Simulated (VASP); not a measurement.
## Vibrations of Li2O: a test of the settings

How far do the zone-centre frequencies of Li2O depend on the numerical settings? The starting structure is a measured crystal structure from the Crystallography Open Database.

Main program and level: VASP 6.6.1; Kohn-Sham DFT with plane waves and PAW; LDA.

**1. The starting structure**

Symmetry: Fm-3m, No. 225, cubic system. Conventional cell: a = 4.610 Å, b = 4.610 Å, c = 4.610 Å, α = 90.00°, β = 90.00°, γ = 90.00°. Nearest to O lie 8 Li at 2.00 Å. Nearest to Li lie 4 O at 2.00 Å. Farther neighbours and most contacts between anions are not listed.

Structure file:

```
O Li
1.0
     0.00000    2.30500    2.30500
     2.30500    0.00000    2.30500
     2.30500    2.30500    0.00000
O Li
1 2
Direct
  0.00000 0.00000 0.00000
  0.75000 0.75000 0.75000
  0.25000 0.25000 0.25000
```

**2. Reference modes**

The cell comes from a relaxation at this level, not shown (22.55 Å³).

File INCAR:

```
SYSTEM = Li2O
PREC = Accurate
ENCUT = 650
EDIFF = 1E-08
NELM = 100
ISMEAR = 1
SIGMA = 0.15
LREAL = .FALSE.
ALGO = Normal
GGA = CA
NBANDS = 12
LORBIT = 11
LWAVE = .FALSE.
LCHARG = .FALSE.
KPAR = 4
IBRION = 8
ISIF = 2
```

File POSCAR:

```
Li2O
1.0
    0.0000000000      2.2422928376      2.2422928376
    2.2422928376      0.0000000000      2.2422928376
    2.2422928376      2.2422928376      0.0000000000
O Li
1 2
Direct
    0.0000000000      0.0000000000      0.0000000000
    0.7500000000      0.7500000000      0.7500000000
    0.2500000000      0.2500000000      0.2500000000
```

File KPOINTS:

```
Automatic mesh
0
Gamma
14 14 14
0 0 0
```

Potentials, in the order of the species: O and Li_sv (LDA family, release 64).

Command:

```bash
$ mpirun -np 4 vasp_std
```

What it wrote:

```text
[banner, memory and clock lines left out]
running    4 mpi-ranks, on    1 nodes
 distrk:  each k-point on    1 cores,    4 groups
 distr:  one band on    1 cores,    1 groups

 POSCAR found type information on POSCAR O Li
 POSCAR found :  2 types and       3 ions
 LDA part: xc-table for (Slater(with rela. corr.)+CA(PZ))
 , standard interpolation
 POSCAR, INCAR and KPOINTS ok, starting setup
 FFT: planning ... GRIDC
 FFT: planning ... GRID_SOFT
 FFT: planning ... GRID
 WAVECAR not read
 entering main loop
       N       E                     dE             d eps       ncg     rms          rms(c)
DAV:   1     0.480929069254E+02    0.48093E+02   -0.69083E+03  2504   0.126E+03
DAV:   2    -0.118174069108E+02   -0.59910E+02   -0.57200E+02  2920   0.252E+02
DAV:   3    -0.174566758955E+02   -0.56393E+01   -0.55902E+01  4704   0.585E+01
DAV:   4    -0.175062552274E+02   -0.49579E-01   -0.49565E-01  2880   0.698E+00
DAV:   5    -0.175066175217E+02   -0.36229E-03   -0.36229E-03  3372   0.468E-01    0.729E+00
DAV:   6    -0.158306711877E+02    0.16759E+01   -0.81053E+00  2552   0.162E+01    0.275E+00
DAV:   7    -0.157786512159E+02    0.52020E-01   -0.19098E-01  2924   0.330E+00    0.144E+00
DAV:   8    -0.157550876109E+02    0.23564E-01   -0.65351E-02  3180   0.241E+00    0.361E-01
DAV:   9    -0.157537454838E+02    0.13421E-02   -0.55005E-03  2936   0.669E-01    0.101E-01
DAV:  10    -0.157538429614E+02   -0.97478E-04   -0.27466E-04  2976   0.153E-01    0.372E-02
DAV:  11    -0.157538254317E+02    0.17530E-04   -0.26626E-05  2824   0.611E-02    0.822E-03
DAV:  12    -0.157538251593E+02    0.27244E-06   -0.30607E-06  3400   0.194E-02    0.353E-03
DAV:  13    -0.157538250704E+02    0.88842E-07   -0.12302E-06  2988   0.993E-03    0.965E-04
DAV:  14    -0.157538250683E+02    0.21628E-08   -0.16850E-08  2724   0.135E-03
   1 F= -.15753825E+02 E0= -.15754257E+02  d E =0.129595E-02
 Linear response reoptimize wavefunctions to high precision
DAV:   1    -0.157538250587E+02    0.95871E-08   -0.15399E-08  3740   0.989E-04
DAV:   2    -0.157538250587E+02   -0.38995E-10   -0.48917E-10  1948   0.250E-04
 Linear response DOF=           2
 Linear response progress:
  Degree of freedom:   1/  2
       N       E                     dE             d eps       ncg     rms          rms(c)
RMM:   1    -0.358356156150E+00   -0.35836E+00    0.18266E-01 12524   0.359E+00
RMM:   2    -0.351810239319E+00    0.65459E-02   -0.63916E-03 11398   0.578E-01    0.126E-01
RMM:   3    -0.353400180438E+00   -0.15899E-02   -0.15116E-03 11731   0.243E-01    0.659E-02
RMM:   4    -0.355384212304E+00   -0.19840E-02   -0.59262E-04 11522   0.163E-01    0.161E-02
RMM:   5    -0.355483567901E+00   -0.99356E-04   -0.82175E-05 12950   0.515E-02    0.288E-03
RMM:   6    -0.355435410773E+00    0.48157E-04   -0.11842E-05 13171   0.180E-02    0.120E-03
RMM:   7    -0.355431944545E+00    0.34662E-05   -0.16965E-06 13459   0.660E-03    0.288E-04
RMM:   8    -0.355426472852E+00    0.54717E-05    0.49931E-07 13733   0.243E-03    0.686E-05
RMM:   9    -0.355425326525E+00    0.11463E-05    0.11384E-07 14041   0.959E-04    0.395E-05
RMM:  10    -0.355425111486E+00    0.21504E-06   -0.16496E-08 14049   0.404E-04    0.987E-06
RMM:  11    -0.355425145548E+00   -0.34062E-07   -0.39214E-08 14358   0.177E-04    0.349E-06
RMM:  12    -0.355425158147E+00   -0.12598E-07   -0.57596E-08 14241   0.836E-05    0.168E-06
RMM:  13    -0.355425116819E+00    0.41327E-07    0.41379E-08 13919   0.440E-05    0.821E-07
RMM:  14    -0.355425125159E+00   -0.83398E-08   -0.51037E-08 12853   0.272E-05    0.448E-07
 first order change of Fermi-energy   0.14503E-02
 force on displaced ion       1 direction 1 :  -6.532   0.000   0.000
 Linear response progress:
  Degree of freedom:   2/  2
       N       E                     dE             d eps       ncg     rms          rms(c)
RMM:   1    -0.185132686258E+00   -0.18513E+00    0.30377E+00 12892   0.218E+01
RMM:   2    -0.189502363766E+00   -0.43697E-02   -0.23625E-02 18708   0.143E+00    0.461E-02
RMM:   3    -0.189615294369E+00   -0.11293E-03   -0.22352E-03 24570   0.329E-01    0.245E-02
RMM:   4    -0.189729224386E+00   -0.11393E-03   -0.49048E-04 25229   0.132E-01    0.361E-03
RMM:   5    -0.189773325178E+00   -0.44101E-04   -0.10110E-04 26170   0.555E-02    0.167E-03
RMM:   6    -0.189794408970E+00   -0.21084E-04   -0.14502E-05 25808   0.253E-02    0.823E-04
RMM:   7    -0.189814017114E+00   -0.19608E-04   -0.23976E-05 26038   0.140E-02    0.421E-04
RMM:   8    -0.189818130960E+00   -0.41138E-05   -0.52139E-05 26109   0.940E-03    0.122E-04
RMM:   9    -0.189819106593E+00   -0.97563E-06   -0.59239E-05 26255   0.701E-03    0.115E-04
RMM:  10    -0.189822521267E+00   -0.34147E-05   -0.55381E-05 25491   0.568E-03    0.245E-05
RMM:  11    -0.189823266878E+00   -0.74561E-06   -0.46102E-05 26350   0.478E-03    0.591E-06
RMM:  12    -0.189823735121E+00   -0.46824E-06   -0.43140E-05 26672   0.415E-03    0.134E-05
RMM:  13    -0.189823600570E+00    0.13455E-06   -0.38245E-05 26553   0.369E-03    0.283E-05
RMM:  14    -0.189823918883E+00   -0.31831E-06   -0.36391E-05 25174   0.334E-03    0.295E-05
RMM:  15    -0.189824031036E+00   -0.11215E-06   -0.32936E-05 25847   0.305E-03    0.325E-05
RMM:  16    -0.189824232150E+00   -0.20111E-06   -0.31348E-05 25848   0.281E-03    0.365E-05
RMM:  17    -0.189823984260E+00    0.24789E-06   -0.28536E-05 23577   0.260E-03    0.526E-05
RMM:  18    -0.189824137569E+00   -0.15331E-06   -0.26915E-05 23922   0.242E-03    0.548E-05
RMM:  19    -0.189824105542E+00    0.32027E-07   -0.24434E-05 24114   0.226E-03    0.600E-05
RMM:  20    -0.189824179543E+00   -0.74001E-07   -0.22759E-05 23319   0.211E-03    0.628E-05
 first order change of Fermi-energy   0.63417E-04
 force on displaced ion       2 direction 1 :  -5.707   0.000   0.000
 Linear response finished
```

Run time: 6.5 min. Hardware: 4 MPI ranks of AMD EPYC 7R43, shared host; peak memory 1.5 GiB.

The logs omit lines about the potential files and the build; timing stands in the text.

OUTCAR, selected parts (step 2):

```text
ion  position               nearest neighbor table
   1  0.000  0.000  0.000-   2 1.94   2 1.94   2 1.94   2 1.94   3 1.94   3 1.94   3 1.94   3 1.94

  LATTYP: Found a face centered cubic cell.
 ALAT       =     4.4845856752

 Subroutine GETGRP returns: Found 48 space group operations
 (whereof 48 operations were pure point group operations)

The static configuration has the point symmetry O_h .

 Found    104 irreducible k-points:

   k-points           NKPTS =    104   k-points in BZ     NKDIM =    104   number of bands    NBANDS=     12

   dimension x,y,z NGX =    28 NGY =   28 NGZ =   28
   dimension x,y,z NGXF=    56 NGYF=   56 NGZF=   56

   ENCUT  =  650.0 eV  47.77 Ry    6.91 a.u.   6.59  6.59  6.59*2*pi/ulx,y,z

   NELECT =      12.0000    total number of electrons

 k-points in reciprocal lattice and weights: Automatic mesh
   0.00000000  0.00000000  0.00000000       0.000
   0.07142857  0.00000000  0.00000000       0.003
   0.14285714  0.00000000  0.00000000       0.003
   0.21428571  0.00000000  0.00000000       0.003
   0.28571429  0.00000000  0.00000000       0.003
   0.35714286  0.00000000  0.00000000       0.003
   0.42857143  0.00000000  0.00000000       0.003
   0.50000000  0.00000000  0.00000000       0.001
   0.07142857  0.07142857  0.00000000       0.002
[...]
-0.28571429  0.42857143  0.21428571       0.009
  -0.28571429  0.50000000  0.21428571       0.004

 average (electrostatic) potential at core
       1 -71.5790       2 -62.6013       3 -62.6013

  Total       -0.0001664     -0.0001664     -0.0001664      0.0000000      0.0000000      0.0000000
  in kB       -0.0118270     -0.0118270     -0.0118270      0.0000000      0.0000000      0.0000000
  external PRESSURE =      -0.0118270 kB  Pullay stress =       0.0000000 kB

  energy-cutoff  :      650.00
  volume of cell :       22.55
      direct lattice vectors                 reciprocal lattice vectors
     0.000000000  2.242292838  2.242292838    -0.222986040  0.222986040  0.222986040
     2.242292838  0.000000000  2.242292838     0.222986040 -0.222986040  0.222986040
     2.242292838  2.242292838  0.000000000     0.222986040  0.222986040 -0.222986040

 POSITION                                       TOTAL-FORCE (eV/Angst)
 -----------------------------------------------------------------------------------
      0.00000      0.00000      0.00000         0.000000      0.000000      0.000000
      3.36344      3.36344      3.36344        -0.000000     -0.000000     -0.000000
      1.12115      1.12115      1.12115        -0.000000      0.000000      0.000000
 -----------------------------------------------------------------------------------
    total drift:                                0.000000      0.000000      0.000000

 Eigenvectors and eigenvalues of the dynamical matrix
 ----------------------------------------------------

   1 f  =   16.846209 THz   105.847852 2PiTHz  561.929042 cm-1    69.670290 meV
             X         Y         Z           dx          dy          dz
      0.000000  0.000000  0.000000     0.000000   -0.000000    0.000000
      3.363439  3.363439  3.363439    -0.603665   -0.333498   -0.156100
      1.121146  1.121146  1.121146     0.603665    0.333498    0.156100

   2 f  =   16.846209 THz   105.847852 2PiTHz  561.929042 cm-1    69.670290 meV
             X         Y         Z           dx          dy          dz
      0.000000  0.000000  0.000000     0.000000   -0.000000    0.000000
      3.363439  3.363439  3.363439    -0.102215   -0.136211    0.686293
      1.121146  1.121146  1.121146     0.102215    0.136211   -0.686293

   3 f  =   16.846209 THz   105.847852 2PiTHz  561.929042 cm-1    69.670290 meV
             X         Y         Z           dx          dy          dz
      0.000000  0.000000  0.000000    -0.000000    0.000000   -0.000000
      3.363439  3.363439  3.363439     0.353752   -0.608462   -0.068076
      1.121146  1.121146  1.121146    -0.353752    0.608462    0.068076

   4 f  =   14.625528 THz    91.894905 2PiTHz  487.855114 cm-1    60.486298 meV
             X         Y         Z           dx          dy          dz
      0.000000  0.000000  0.000000     0.448255    0.493047    0.149805
      3.363439  3.363439  3.363439    -0.338983   -0.372856   -0.113286
      1.121146  1.121146  1.121146    -0.338983   -0.372856   -0.113286

   5 f  =   14.625528 THz    91.894905 2PiTHz  487.855114 cm-1    60.486298 meV
             X         Y         Z           dx          dy          dz
      0.000000  0.000000  0.000000    -0.233903    0.017762    0.641439
      3.363439  3.363439  3.363439     0.176884   -0.013432   -0.485074
      1.121146  1.121146  1.121146     0.176884   -0.013432   -0.485074

   6 f  =   14.625528 THz    91.894905 2PiTHz  487.855114 cm-1    60.486298 meV
             X         Y         Z           dx          dy          dz
      0.000000  0.000000  0.000000     0.459159   -0.472291    0.180512
      3.363439  3.363439  3.363439    -0.347228    0.357159   -0.136508
      1.121146  1.121146  1.121146    -0.347228    0.357159   -0.136508

   7 f/i=    0.008089 THz     0.050825 2PiTHz    0.269819 cm-1     0.033453 meV
             X         Y         Z           dx          dy          dz
      0.000000  0.000000  0.000000     0.716682    0.138005    0.029192
      3.363439  3.363439  3.363439     0.473853    0.091245    0.019301
      1.121146  1.121146  1.121146     0.473853    0.091245    0.019301

   8 f/i=    0.008089 THz     0.050825 2PiTHz    0.269819 cm-1     0.033453 meV
             X         Y         Z           dx          dy          dz
      0.000000  0.000000  0.000000     0.132718   -0.710917    0.102533
      3.363439  3.363439  3.363439     0.087750   -0.470042    0.067793
      1.121146  1.121146  1.121146     0.087750   -0.470042    0.067793

   9 f/i=    0.008089 THz     0.050825 2PiTHz    0.269819 cm-1     0.033453 meV
             X         Y         Z           dx          dy          dz
      0.000000  0.000000  0.000000     0.047784   -0.095299   -0.722610
      3.363439  3.363439  3.363439     0.031594   -0.063009   -0.477773
      1.121146  1.121146  1.121146     0.031594   -0.063009   -0.477773

 ELASTIC MODULI CONTR FROM IONIC RELAXATION (kBar)
 Direction    XX          YY          ZZ          XY          YZ          ZX
 --------------------------------------------------------------------------------
 XX           0.0000      0.0000      0.0000      0.0000      0.0000      0.0000
 YY           0.0000      0.0000      0.0000      0.0000      0.0000      0.0000
 ZZ           0.0000      0.0000      0.0000      0.0000      0.0000      0.0000
 XY           0.0000      0.0000      0.0000    -23.5026      0.0000      0.0000
 YZ           0.0000      0.0000      0.0000      0.0000    -23.5026      0.0000
 ZX           0.0000      0.0000      0.0000      0.0000      0.0000    -23.5026
 --------------------------------------------------------------------------------
```

Energies printed during the response cycles are not total energies of the cell. Methfessel-Paxton smearing is not meant for a cell with a gap.

Reference: the zone-centre modes are T2g 561.9, T1u 487.9 cm⁻¹.

**3. Modes with a 7×7×7 mesh**

Against step 2 the input has a 7×7×7 mesh.

INCAR is that of step 2.

POSCAR is that of step 2.

File KPOINTS:

```
Automatic mesh
0
Gamma
7 7 7
0 0 0
```

Command:

```bash
$ mpirun -np 4 vasp_std
```

What it wrote:

```text
[... set-up lines as in an earlier step ...]
 entering main loop
       N       E                     dE             d eps       ncg     rms          rms(c)
DAV:   1     0.496699550621E+02    0.49670E+02   -0.68106E+03   480   0.126E+03
DAV:   2    -0.120060070105E+02   -0.61676E+02   -0.59415E+02   564   0.258E+02
DAV:   3    -0.174629830064E+02   -0.54570E+01   -0.54102E+01   884   0.577E+01
DAV:   4    -0.175061675019E+02   -0.43184E-01   -0.43176E-01   568   0.679E+00
[...]
DAV:  12    -0.157535304470E+02    0.26678E-06   -0.29176E-06   640   0.190E-02    0.347E-03
DAV:  13    -0.157535303630E+02    0.84036E-07   -0.11798E-06   580   0.983E-03    0.958E-04
DAV:  14    -0.157535303609E+02    0.21507E-08   -0.16367E-08   544   0.129E-03
   1 F= -.15753530E+02 E0= -.15753918E+02  d E =0.116146E-02
 Linear response reoptimize wavefunctions to high precision
DAV:   1    -0.157535303515E+02    0.93895E-08   -0.14416E-08   720   0.953E-04
DAV:   2    -0.157535303515E+02   -0.80490E-10   -0.54100E-10   372   0.248E-04
 Linear response DOF=           2
 Linear response progress:
[...]
RMM:  12    -0.355418898131E+00   -0.48874E-08   -0.19061E-07  2272   0.719E-05    0.174E-06
RMM:  13    -0.355418864138E+00    0.33993E-07   -0.92627E-08  2223   0.332E-05    0.852E-07
RMM:  14    -0.355418870290E+00   -0.61523E-08   -0.84277E-08  2014   0.170E-05    0.444E-07
 first order change of Fermi-energy   0.12020E-02
 force on displaced ion       1 direction 1 :  -6.538   0.000   0.000
 Linear response progress:
  Degree of freedom:   2/  2
       N       E                     dE             d eps       ncg     rms          rms(c)
RMM:   1    -0.183731830727E+00   -0.18373E+00    0.30921E+00  1976   0.216E+01
RMM:   2    -0.189482975391E+00   -0.57511E-02   -0.22195E-02  2790   0.137E+00    0.478E-02
RMM:   3    -0.189597721079E+00   -0.11475E-03   -0.19918E-03  3588   0.317E-01    0.251E-02
RMM:   4    -0.189714223675E+00   -0.11650E-03   -0.50743E-04  3652   0.132E-01    0.353E-03
[...]
RMM:  20    -0.189805516920E+00   -0.26299E-06    0.59754E-05  3326   0.366E-03    0.641E-05
RMM:  21    -0.189805651419E+00   -0.13450E-06    0.70306E-05  3743   0.342E-03    0.730E-05
RMM:  22    -0.189806074360E+00   -0.42294E-06    0.78310E-05  3228   0.321E-03    0.732E-05
 first order change of Fermi-energy   0.15848E-03
 force on displaced ion       2 direction 1 :  -5.683  -0.000  -0.000
 Linear response finished
```

It took 71 s on 4 MPI ranks; peak memory 0.61 GiB; 4.5 min of CPU time.

From OUTCAR (step 3):

```text
  Total        0.0002148      0.0002148      0.0002148      0.0000000     -0.0000000     -0.0000000
  in kB        0.0152615      0.0152615      0.0152615      0.0000000     -0.0000000     -0.0000000
  external PRESSURE =       0.0152615 kB  Pullay stress =       0.0000000 kB

 POSITION                                       TOTAL-FORCE (eV/Angst)
 -----------------------------------------------------------------------------------
      0.00000      0.00000      0.00000        -0.000000     -0.000000      0.000000
      3.36344      3.36344      3.36344        -0.000000     -0.000000     -0.000000
      1.12115      1.12115      1.12115         0.000000      0.000000      0.000000
 -----------------------------------------------------------------------------------
    total drift:                                0.000000      0.000000      0.000000

[... 1 part as in an earlier step ...]

[... 1 further part left out ...]
```

With a 7×7×7 mesh the modes are T2g 560.3, T1u 487.9 cm⁻¹; the largest shift is -1.6 cm⁻¹, in T2g, from the reference.

[end of part 1 of 2]

[Lines on the potential files, build, host, timing and source positions are cut from VASP's logs without a mark.]

[Logs are printed without paths, hosts, clocks, repeated set-up lines and the standing remarks that a program may print on its own settings, such as how far it seeks lower states.]

[Hosts, paths, dates, database ids (printed as entryN), source tags and the programs' standing remarks are cut or masked in the printed files.]
